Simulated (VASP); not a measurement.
# TeAs (I4/mmm) in VASP: a series of runs

The runs below take TeAs through single point, with PBEsol+D3(BJ).

Program: VASP 6.6.1. These are calculated values, not measurements. Logs are shortened: lines on timing, memory, paths and dates and some standing lists are left out, and cuts for length are marked.

## (1) The cell of the first run

Symmetry: I4/mmm, No. 139, tetragonal system. The conventional cell has a = 4.113 Å, b = 4.113 Å, c = 5.935 Å, α = 90.00°, β = 90.00°, γ = 90.00°. Te (site symmetry 4/mmm) has 6 As at 2.91 to 2.97 Å as nearest neighbours. Around As (site symmetry 4/mmm) lie 6 Te at 2.91 to 2.97 Å.

The cell comes from a database or a generator and needn't be the stable form of this composition.

## (2) Single point, PBEsol+D3(BJ) (strain -0.0200 x Voigt [1, 1, 0, 0, 0, 0], atoms carried along)

INCAR reads:

```
SYSTEM = TeAs
PREC = Accurate
ENCUT = 520
EDIFF = 1E-7
ISMEAR = 0
SIGMA = 0.15
LREAL = .False.
LASPH = .True.
NELM = 100
ALGO = Normal
ISIF = 2
LWAVE = .False.
LCHARG = .False.
GGA = PS
IVDW = 12
NBANDS = 12
```

KPOINTS reads:

```
regular mesh
0
Gamma
  14 14 14
  0 0 0
```

POSCAR reads:

```
TeAs
1.0
    0.0000000000      2.9083136600      2.9676670000
    2.9083136600      0.0000000000      2.9676670000
    2.9083136600      2.9083136600      0.0000000000
Te As
1 1
Direct
    0.5000000000      0.5000000000      0.5000000000
    0.0000000000      0.0000000000      0.0000000000
```

Potentials or basis: VASP PAW PBE potentials, release 64 (Te, As).

The run is started by

```sh
> cat potpaw_PBE.64/Te/POTCAR potpaw_PBE.64/As/POTCAR > POTCAR
> mpirun -np 1 vasp_std > vasp.out
```

OUTCAR:

```text
SYSTEM = TeAs
   PREC = Accurate
   ENCUT = 520
   EDIFF = 1E-7
   ISMEAR = 0
   LREAL = .False.
   LASPH = .True.
   NELM = 100
   ISIF = 2
   GGA = PS
   IVDW = 12
 IVDW          = 12

 ion  position               nearest neighbor table
   1  0.500  0.500  0.500-   2 2.91   2 2.91   2 2.91   2 2.91   2 2.97   2 2.97
   2  0.000  0.000  0.000-   1 2.91   1 2.91   1 2.91   1 2.91   1 2.97   1 2.97

  LATTYP: Found a body centered tetragonal cell.
 ALAT       =     4.1129766216
 C/A-ratio  =     1.4430750636

  Lattice vectors:

 A1 = (  -2.9083136600,   0.0000000000,   2.9676670000)
 A2 = (   2.9083136600,   0.0000000000,   2.9676670000)
 A3 = (   0.0000000000,   2.9083136600,  -2.9676670000)

Analysis of symmetry for initial positions (statically):
=====================================================================
 Subroutine PRICEL returns:
 Original cell was already a primitive cell.

 Routine SETGRP: Setting up the symmetry group for a
 body centered tetragonal supercell.

 Subroutine GETGRP returns: Found 16 space group operations
 (whereof 16 operations were pure point group operations)
 out of a pool of 16 trial point group operations.

The static configuration has the point symmetry D_4h.

Analysis of symmetry for dynamics (positions and initial velocities):
=====================================================================
 Subroutine PRICEL returns:
 Original cell was already a primitive cell.

 Routine SETGRP: Setting up the symmetry group for a
 body centered tetragonal supercell.

 Subroutine GETGRP returns: Found 16 space group operations
 (whereof 16 operations were pure point group operations)
 out of a pool of 16 trial point group operations.

The dynamic configuration has the point symmetry D_4h.

 Subroutine INISYM returns: Found 16 space group operations
 (whereof 16 operations are pure point group operations),
 and found     1 'primitive' translations

----------------------------------------------------------------------------------------

                                     Primitive cell

  volume of cell :      50.2028

  direct lattice vectors                    reciprocal lattice vectors
     0.000000000  2.908313660  2.967667000    -0.171920934  0.171920934  0.168482515
     2.908313660  0.000000000  2.967667000     0.171920934 -0.171920934  0.168482515
     2.908313660  2.908313660  0.000000000     0.171920934  0.171920934 -0.168482515

  length of vectors
     4.155157731  4.155157731  4.112976622     0.295803943  0.295803943  0.295803943

  position of ions in fractional coordinates (direct lattice)
     0.500000000  0.500000000  0.500000000
     0.000000000  0.000000000  0.000000000

  ion indices of the primitive-cell ions
   primitive index   ion index
                 1           1
                 2           2

----------------------------------------------------------------------------------------

 KPOINTS: regular mesh

Automatic generation of k-mesh.
 Grid dimensions read from file:
 generate k-points for:   14   14   14

 Generating k-lattice:

  Cartesian coordinates                     Fractional coordinates (reciprocal lattice)
    -0.012280067  0.012280067  0.012034465     0.071428571  0.000000000  0.000000000
     0.012280067 -0.012280067  0.012034465     0.000000000  0.071428571  0.000000000
     0.012280067  0.012280067 -0.012034465    -0.000000000 -0.000000000  0.071428571

  Length of vectors
     0.021128853  0.021128853  0.021128853

  Shift w.r.t. Gamma in fractional coordinates (k-lattice)
     0.000000000  0.000000000  0.000000000

 Subroutine IBZKPT returns following result:
 ===========================================

 Found    244 irreducible k-points:

 Following reciprocal coordinates:
            Coordinates               Weight
  0.000000  0.000000  0.000000      1.000000
  0.071429  0.000000  0.000000      8.000000
  0.142857  0.000000  0.000000      8.000000
  0.214286  0.000000  0.000000      8.000000
  0.285714  0.000000  0.000000      8.000000
  0.357143  0.000000  0.000000      8.000000
[... 16 lines left out ...]
  0.214286  0.142857  0.000000      8.000000
  0.285714  0.142857  0.000000      8.000000
 [... further k-points ...]
   k-points           NKPTS =    244   k-points in BZ     NKDIM =    244   number of bands    NBANDS=     12
   number of dos      NEDOS =    301   number of ions     NIONS =      2
   total plane-waves  NPLWV =  32768
   dimension x,y,z NGX =    32 NGY =   32 NGZ =   32
   dimension x,y,z NGXF=    64 NGYF=   64 NGZF=   64
   ions per type =               1   1
   NGX,Y,Z   is equivalent  to a cutoff of  12.80, 12.80, 12.93 a.u.
   NGXF,Y,Z  is equivalent  to a cutoff of  25.61, 25.61, 25.87 a.u.
 SYSTEM =  TeAs
   PREC   = accura    normal or accurate (medium, high low for compatibility)
   ISTART =      0    job   : 0-new  1-cont  2-samecut
   ICHARG =      2    charge: 1-file 2-atom 10-const
   ISPIN  =      1    spin polarized calculation?
   LNONCOLLINEAR =      F non collinear calculations
   LSORBIT =      F    spin-orbit coupling
   LASPH  =      T    aspherical Exc in radial PAW
   ENCUT  =  520.0 eV  38.22 Ry    6.18 a.u.   7.73  7.73  7.65*2*pi/ulx,y,z
   NELM   =    100;   NELMIN=  2; NELMDL= -5     # of ELM steps
   EDIFF  = 0.1E-06   stopping-criterion for ELM
   LREAL  =      F    real-space projection
   EDIFFG = 0.1E-05   stopping-criterion for IOM
   NSW    =      0    number of steps for IOM
   IBRION =     -1    ionic relax: 0-MD 1-quasi-New 2-CG
   NFREE  =      0    steps in history (QN), initial steepest desc. (CG)
   ISIF   =      2    stress and relaxation
   ISYM   =      2    0-nonsym 1-usesym 2-fastsym
   POTIM  = 0.5000    time-step for ionic-motion
   TEBEG  =    0.0;   TEEND  =   0.0 temperature during run
   PSTRESS=    0.0 pullay stress
   NELECT =      11.0000    total number of electrons
   NUPDOWN=      -1.0000    fix difference up-down
   EMIN   =  10.00;   EMAX   =-10.00  energy-range for DOS
   EFERMI =   0.00;   METHOD = LEGACY
   ISMEAR =     0;   SIGMA  =   0.15  broadening in eV -4-tet -1-fermi 0-gaus
   EFERMI_NEDOS =   21; number of points for ismear=-14 and -15
   IALGO  =     38    algorithm
   IMIX   =      4    mixing-type and parameters
     AMIX     =   0.40;   BMIX     =  1.00
     AMIX_MAG =   1.60;   BMIX_MAG =  1.00
  volume/ion in A,a.u.               =      25.10       169.39
  Fermi-wavevector in a.u.,A,eV,Ry     =   0.986953  1.865071 13.253114  0.974076
  Thomas-Fermi vector in A             =   2.118372
   LORBIT       =      0    0 simple, 1 ext, 2 COOP (PROOUT), +10 PAW based schemes
   GGA     = PS    functional components
   LHFCALC =     F    Hartree Fock is set to
   AEXX    =    0.0000 exact exchange contribution
   IVDW    =    12    specifies the selected vdW correction
   LEPSILON=     F    determine dielectric tensor
   LRPA    =     F    only Hartree local field effects (RPA)
 non-spin polarized calculation
 Gauss-broadening in eV      SIGMA  =   0.15
  energy-cutoff  :      520.00
  volume of cell :       50.20
 maximum number of plane-waves:      1379
   NGX = 15   NGY = 15   NGZ = 15

 number of electron      10.9999999 magnetization

 Free energy of the ion-electron system (eV)
  ---------------------------------------------------
  ext. energy  EPLUGINS =         0.00000000
  ---------------------------------------------------
  free energy    TOTEN  =        -8.50087612 eV

  energy without entropy =       -8.49104886  energy(sigma->0) =       -8.49596249

 E-fermi :   6.7448     XC(G=0): -10.0905

 val. band max:        6.7163295880   @ k =   0.5000   0.1429   0.2857
 cond. band min:       6.7508983034   @ k =   0.2143   0.0000   0.0714
 fundamental gap:      0.0345687154
 Fermi energy:         6.7447806541

 k-point     1 :       0.0000    0.0000    0.0000
  band No.  band energies     occupation
      1      -7.7757      2.00000
      2      -0.0546      2.00000
      3       3.9941      2.00000
      4       3.9941      2.00000
      5       4.3316      2.00000
      6       8.8111      0.00000
      7       9.3829      0.00000
      8       9.3829      0.00000
      9      11.4716      0.00000
     10      11.6707      0.00000
     11      11.6707      0.00000
     12      13.5596      0.00000

 k-point     2 :       0.0714    0.0000    0.0000
  band No.  band energies     occupation
      1      -7.7173      2.00000
      2      -0.2753      2.00000
      3       4.0098      2.00000
      4       4.0762      2.00000
      5       4.3672      2.00000
      6       8.5890      0.00000
      7       9.1119      0.00000
      8       9.1603      0.00000
      9      11.5037      0.00000
     10      11.7022      0.00000
     11      11.7841      0.00000
     12      13.9057      0.00000

 k-point     3 :       0.1429    0.0000    0.0000
  band No.  band energies     occupation
      1      -7.5427      2.00000
      2      -0.8496      2.00000
      3       4.0604      2.00000
      4       4.2047      2.00000
      5       4.5176      2.00000
      6       8.0534      0.00000
      7       8.4831      0.00000
      8       8.6316      0.00000
      9      11.5369      0.00000
     10      12.0235      0.00000
     11      12.1195      0.00000
     12      14.7867      0.00000
[... 286 lines left out ...]
 k-point    23 :       0.2143    0.1429    0.0000
  band No.  band energies     occupation
      1      -7.2832      2.00000
      2      -1.2618      2.00000
      3       3.3927      2.00000
      4       3.4420      2.00000
      5       5.2672      2.00000
      6       6.4525      1.99415
      7       9.4934      0.00000
      8       9.5485      0.00000
      9      10.3742      0.00000
     10      13.2815      0.00000
     11      13.3531      0.00000
     12      14.6500      0.00000

 k-point    24 :       0.2857    0.1429    0.0000
  band No.  band energies     occupation
      1      -6.9729      2.00000
      2      -1.9123      2.00000
      3       3.3317      2.00000
      4       3.4871      2.00000
      5       4.5303      2.00000
      6       6.9230      0.09295
      7       8.9833      0.00000
      8       9.1520      0.00000
      9      10.5563      0.00000
     10      13.8900      0.00000
     11      14.1122      0.00000
     12      15.6987      0.00000

 [... further k-points ...]

------------------------ aborting loop because EDIFF is reached ----------------------------------------

 Edisp (eV)   -0.85024

 E8    (eV) :    -0.5638

  FORCE on cell =-STRESS in cart. coord.  units (eV):
  Direction    XX          YY          ZZ          XY          YZ          ZX
  --------------------------------------------------------------------------------------
  -------------------------------------------------------------------------------------
  Total      -0.68020    -0.68020    -1.41101     0.00000     0.00000    -0.00000
  in kB     -21.70802   -21.70802   -45.03101     0.00000     0.00000    -0.00000
  external pressure =      -29.48 kB  Pullay stress =        0.00 kB

 VOLUME and BASIS-vectors are now :
 -----------------------------------------------------------------------------
  energy-cutoff  :      520.00
  volume of cell :       50.20
      direct lattice vectors                 reciprocal lattice vectors
     0.000000000  2.908313660  2.967667000    -0.171920934  0.171920934  0.168482515
     2.908313660  0.000000000  2.967667000     0.171920934 -0.171920934  0.168482515
     2.908313660  2.908313660  0.000000000     0.171920934  0.171920934 -0.168482515

 POSITION                                       TOTAL-FORCE (eV/Angst)
 -----------------------------------------------------------------------------------
      2.90831      2.90831      2.96767         0.000000     -0.000000      0.000000
      0.00000      0.00000      0.00000        -0.000000      0.000000     -0.000000
 -----------------------------------------------------------------------------------
    total drift:                                0.000000     -0.000000     -0.000000

  FREE ENERGIE OF THE ION-ELECTRON SYSTEM (eV)
  ---------------------------------------------------
  free  energy   TOTEN  =        -9.3511165859 eV

  energy  without entropy=       -9.3412893309  energy(sigma->0) =       -9.34620296
```

It took 54 s on 1 thread of Intel Xeon 6975P-C, shared host; peak memory 0.31 GiB.

Results:

* Free energy: -9.3511 eV
* Pressure: -2.9 GPa
* Band gap on the k mesh: none (metal or under the smearing width)
* Dispersion energy per atom: -0.425 eV

Stress tensor (GPa, compression positive):
```
-2.17  0.00  0.00
 0.00 -2.17  0.00
 0.00  0.00 -4.50
```

Caveat: the PAW data sets were made with another functional, which shifts forces and pressure a little; pairwise dispersion overbinds metals, which lowers pressure and volume. Spin-orbit coupling is left out, which matters for the levels of Te.

## (3) Single point, PBEsol+D3(BJ) (strain -0.0150 x Voigt [1, 1, 0, 0, 0, 0], atoms carried along)

INCAR reads:

```
PREC = Accurate
ENCUT = 520
EDIFF = 1E-6
ISMEAR = 0
SIGMA = 0.15
LREAL = False
LASPH = True
NELM = 80
ALGO = Normal
ISIF = 2
LWAVE = False
LCHARG = False
GGA = PS
IVDW = 12
NBANDS = 12
```

KPOINTS reads:

```
Automatic mesh
0
Gamma
  14 14 14
```

POSCAR reads:

```
TeAs
1.0
    0.0000000000      2.9231519950      2.9676670000
    2.9231519950      0.0000000000      2.9676670000
    2.9231519950      2.9231519950      0.0000000000
Te As
1 1
Direct
    0.5000000000      0.5000000000      0.5000000000
    0.0000000000      0.0000000000      0.0000000000
```

Potentials or basis: VASP PAW PBE potentials, release 64 (Te, As).

The run is started by

```sh
> cat potpaw_PBE.64/Te/POTCAR potpaw_PBE.64/As/POTCAR > POTCAR
> mpirun -np 1 vasp_std > vasp.out
```

It took 46 s on 1 thread of Intel Xeon 6975P-C, shared host; peak memory 0.31 GiB.

The run converged. Its results:

```
Free energy                : -9.3427 eV
Pressure                   : -3.6 GPa
Band gap on the k mesh     : none (metal or under the smearing width)
Dispersion energy per atom : -0.421 eV
```

Stress tensor (GPa, compression positive):
```
-3.07  0.00  0.00
 0.00 -3.07  0.00
 0.00  0.00 -4.71
```

Levels at points of the mesh, in eV from the Fermi level:
```tsv
k point	band 3	band 4	band 5	band 6	band 7	band 8
(0.00, 0.00, 0.00)	-2.69	-2.69	-2.44	2.14	2.57	2.57
(0.50, 0.00, 0.00)	-1.75	-1.70	-1.27	-1.25	-1.24	-0.51
(0.50, 0.50, 0.00)	-6.62	-4.52	-4.52	2.02	4.29	4.29
(0.50, 0.00, 0.50)	-6.67	-4.67	-4.44	1.99	4.02	4.44
```

Caveat: the PAW data sets were made with another functional, which shifts forces and pressure a little; pairwise dispersion overbinds metals, which lowers pressure and volume.

## (4) Single point, PBEsol+D3(BJ) (strain -0.0100 x Voigt [1, 1, 0, 0, 0, 0], atoms carried along)

INCAR reads:

```
PREC = Accurate ; ENCUT = 520
EDIFF = 1E-6 ; ISMEAR = 0
SIGMA = 0.15 ; LREAL = F
LASPH = T ; NELM = 60
ALGO = Normal ; ISIF = 2
LWAVE = F ; LCHARG = F
GGA = PS ; IVDW = 12
NBANDS = 12
```

KPOINTS is that of step 3.

POSCAR reads:

```
TeAs
1.0
    0.0000000000      2.9379903300      2.9676670000
    2.9379903300      0.0000000000      2.9676670000
    2.9379903300      2.9379903300      0.0000000000
Te As
1 1
Direct
    0.5000000000      0.5000000000      0.5000000000
    0.0000000000      0.0000000000      0.0000000000
```

The run is started by

```sh
> cat potpaw_PBE.64/Te/POTCAR potpaw_PBE.64/As/POTCAR > POTCAR
> mpirun -np 1 vasp_std > vasp.out
```

Wall time 49 s (1 thread of Intel Xeon 6975P-C, shared host); peak memory 0.31 GiB.

The run converged. Its results:

```
Free energy                : -9.3314 eV
Pressure                   : -4.2 GPa
Band gap on the k mesh     : none (metal or under the smearing width)
Dispersion energy per atom : -0.416 eV
```

Stress tensor (GPa, compression positive):
```
-3.90  0.00  0.00
 0.00 -3.90  0.00
 0.00  0.00 -4.93
```

Levels at points of the mesh, in eV from the Fermi level:
| k point | band 3 | band 4 | band 5 | band 6 | band 7 | band 8 |
| --- | --- | --- | --- | --- | --- | --- |
| (0.00, 0.00, 0.00) | -2.64 | -2.64 | -2.47 | 2.21 | 2.49 | 2.49 |
| (0.50, 0.00, 0.00) | -1.71 | -1.68 | -1.26 | -1.24 | -1.22 | -0.52 |
| (0.50, 0.50, 0.00) | -6.55 | -4.47 | -4.47 | 2.06 | 4.22 | 4.22 |
| (0.50, 0.00, 0.50) | -6.59 | -4.57 | -4.42 | 2.04 | 4.05 | 4.32 |

Caveat: the PAW data sets were made with another functional, which shifts forces and pressure a little; pairwise dispersion overbinds metals, which lowers pressure and volume.

## (5) Single point, PBEsol+D3(BJ) (strain -0.0050 x Voigt [1, 1, 0, 0, 0, 0], atoms carried along)

INCAR reads:

```
ALGO     = Normal         # electronic algorithm
EDIFF    = 1E-6           # SCF threshold, eV
ENCUT    = 520            # plane-wave cutoff, eV
GGA      = PS             # functional
ISIF     = 2              # what is computed and relaxed
ISMEAR   = 0              # smearing method
IVDW     = 12             # dispersion correction
LASPH    = True           # aspherical terms in the spheres
LCHARG   = False          # write CHGCAR
LREAL    = False          # projectors in reciprocal space
LWAVE    = False          # write WAVECAR
NBANDS   = 12             # bands
NELM     = 60             # most SCF steps
PREC     = Accurate       # precision mode
SIGMA    = 0.15           # smearing width, eV
```

KPOINTS reads:

```
k-points
0
Gamma
  14 14 14
```

POSCAR reads:

```
TeAs
1.0
    0.0000000000      2.9528286650      2.9676670000
    2.9528286650      0.0000000000      2.9676670000
    2.9528286650      2.9528286650      0.0000000000
Te As
1 1
Direct
    0.5000000000      0.5000000000      0.5000000000
    0.0000000000      0.0000000000      0.0000000000
```

The run is started by

```sh
> cat potpaw_PBE.64/Te/POTCAR potpaw_PBE.64/As/POTCAR > POTCAR
> mpirun -np 1 vasp_std > vasp.out
```

Run time: 56 s. Hardware: 1 thread of Intel Xeon 6975P-C, shared host; peak memory 0.31 GiB.

It converged, with:

- Free energy: -9.3175 eV
- Pressure: -4.8 GPa
- Band gap on the k mesh: none (metal or under the smearing width)
- Dispersion energy per atom: -0.412 eV

Stress tensor (GPa, compression positive):
```
-4.67  0.00  0.00
 0.00 -4.67  0.00
 0.00  0.00 -5.16
```

Levels at points of the mesh, in eV from the Fermi level:
```csv
k point,band 2,band 3,band 4,band 5,band 6,band 7,band 8,band 9
"(0.00, 0.00, 0.00)",-6.95,-2.58,-2.58,-2.50,2.29,2.42,2.42,4.90
"(0.50, 0.00, 0.00)",-11.30,-1.68,-1.67,-1.27,-1.20,-1.20,-0.53,8.38
"(0.50, 0.50, 0.00)",-9.43,-6.48,-4.43,-4.43,2.10,4.16,4.16,5.75
"(0.50, 0.00, 0.50)",-9.50,-6.50,-4.47,-4.40,2.09,4.07,4.21,5.84
```

Caveat: the PAW data sets were made with another functional, which shifts forces and pressure a little; pairwise dispersion overbinds metals, which lowers pressure and volume. The run has no spin-orbit coupling, so splittings on Te are missing.

## (6) Overview

| cell | gap on the mesh (eV) | pressure (GPa) |
| --- | --- | --- |
| strain -0.0200 x Voigt [1, 1, 0, 0, 0, 0], atoms carried along | none | -2.9 |
| strain -0.0150 x Voigt [1, 1, 0, 0, 0, 0], atoms carried along | none | -3.6 |
| strain -0.0100 x Voigt [1, 1, 0, 0, 0, 0], atoms carried along | none | -4.2 |
| strain -0.0050 x Voigt [1, 1, 0, 0, 0, 0], atoms carried along | none | -4.8 |

Alike in all rows: task single point; level PBEsol+D3(BJ); potentials or basis VASP PAW PBE potentials, release 64 (Te, As); no spin polarisation; k mesh 14 × 14 × 14; cutoff (eV) 520; smearing gaussian 0.15 eV.

Caveats: the PAW data sets were made with another functional, which shifts forces and pressure a little; pairwise dispersion overbinds metals, which lowers pressure and volume.

Absolute energies hang on the potentials; compare differences alone.
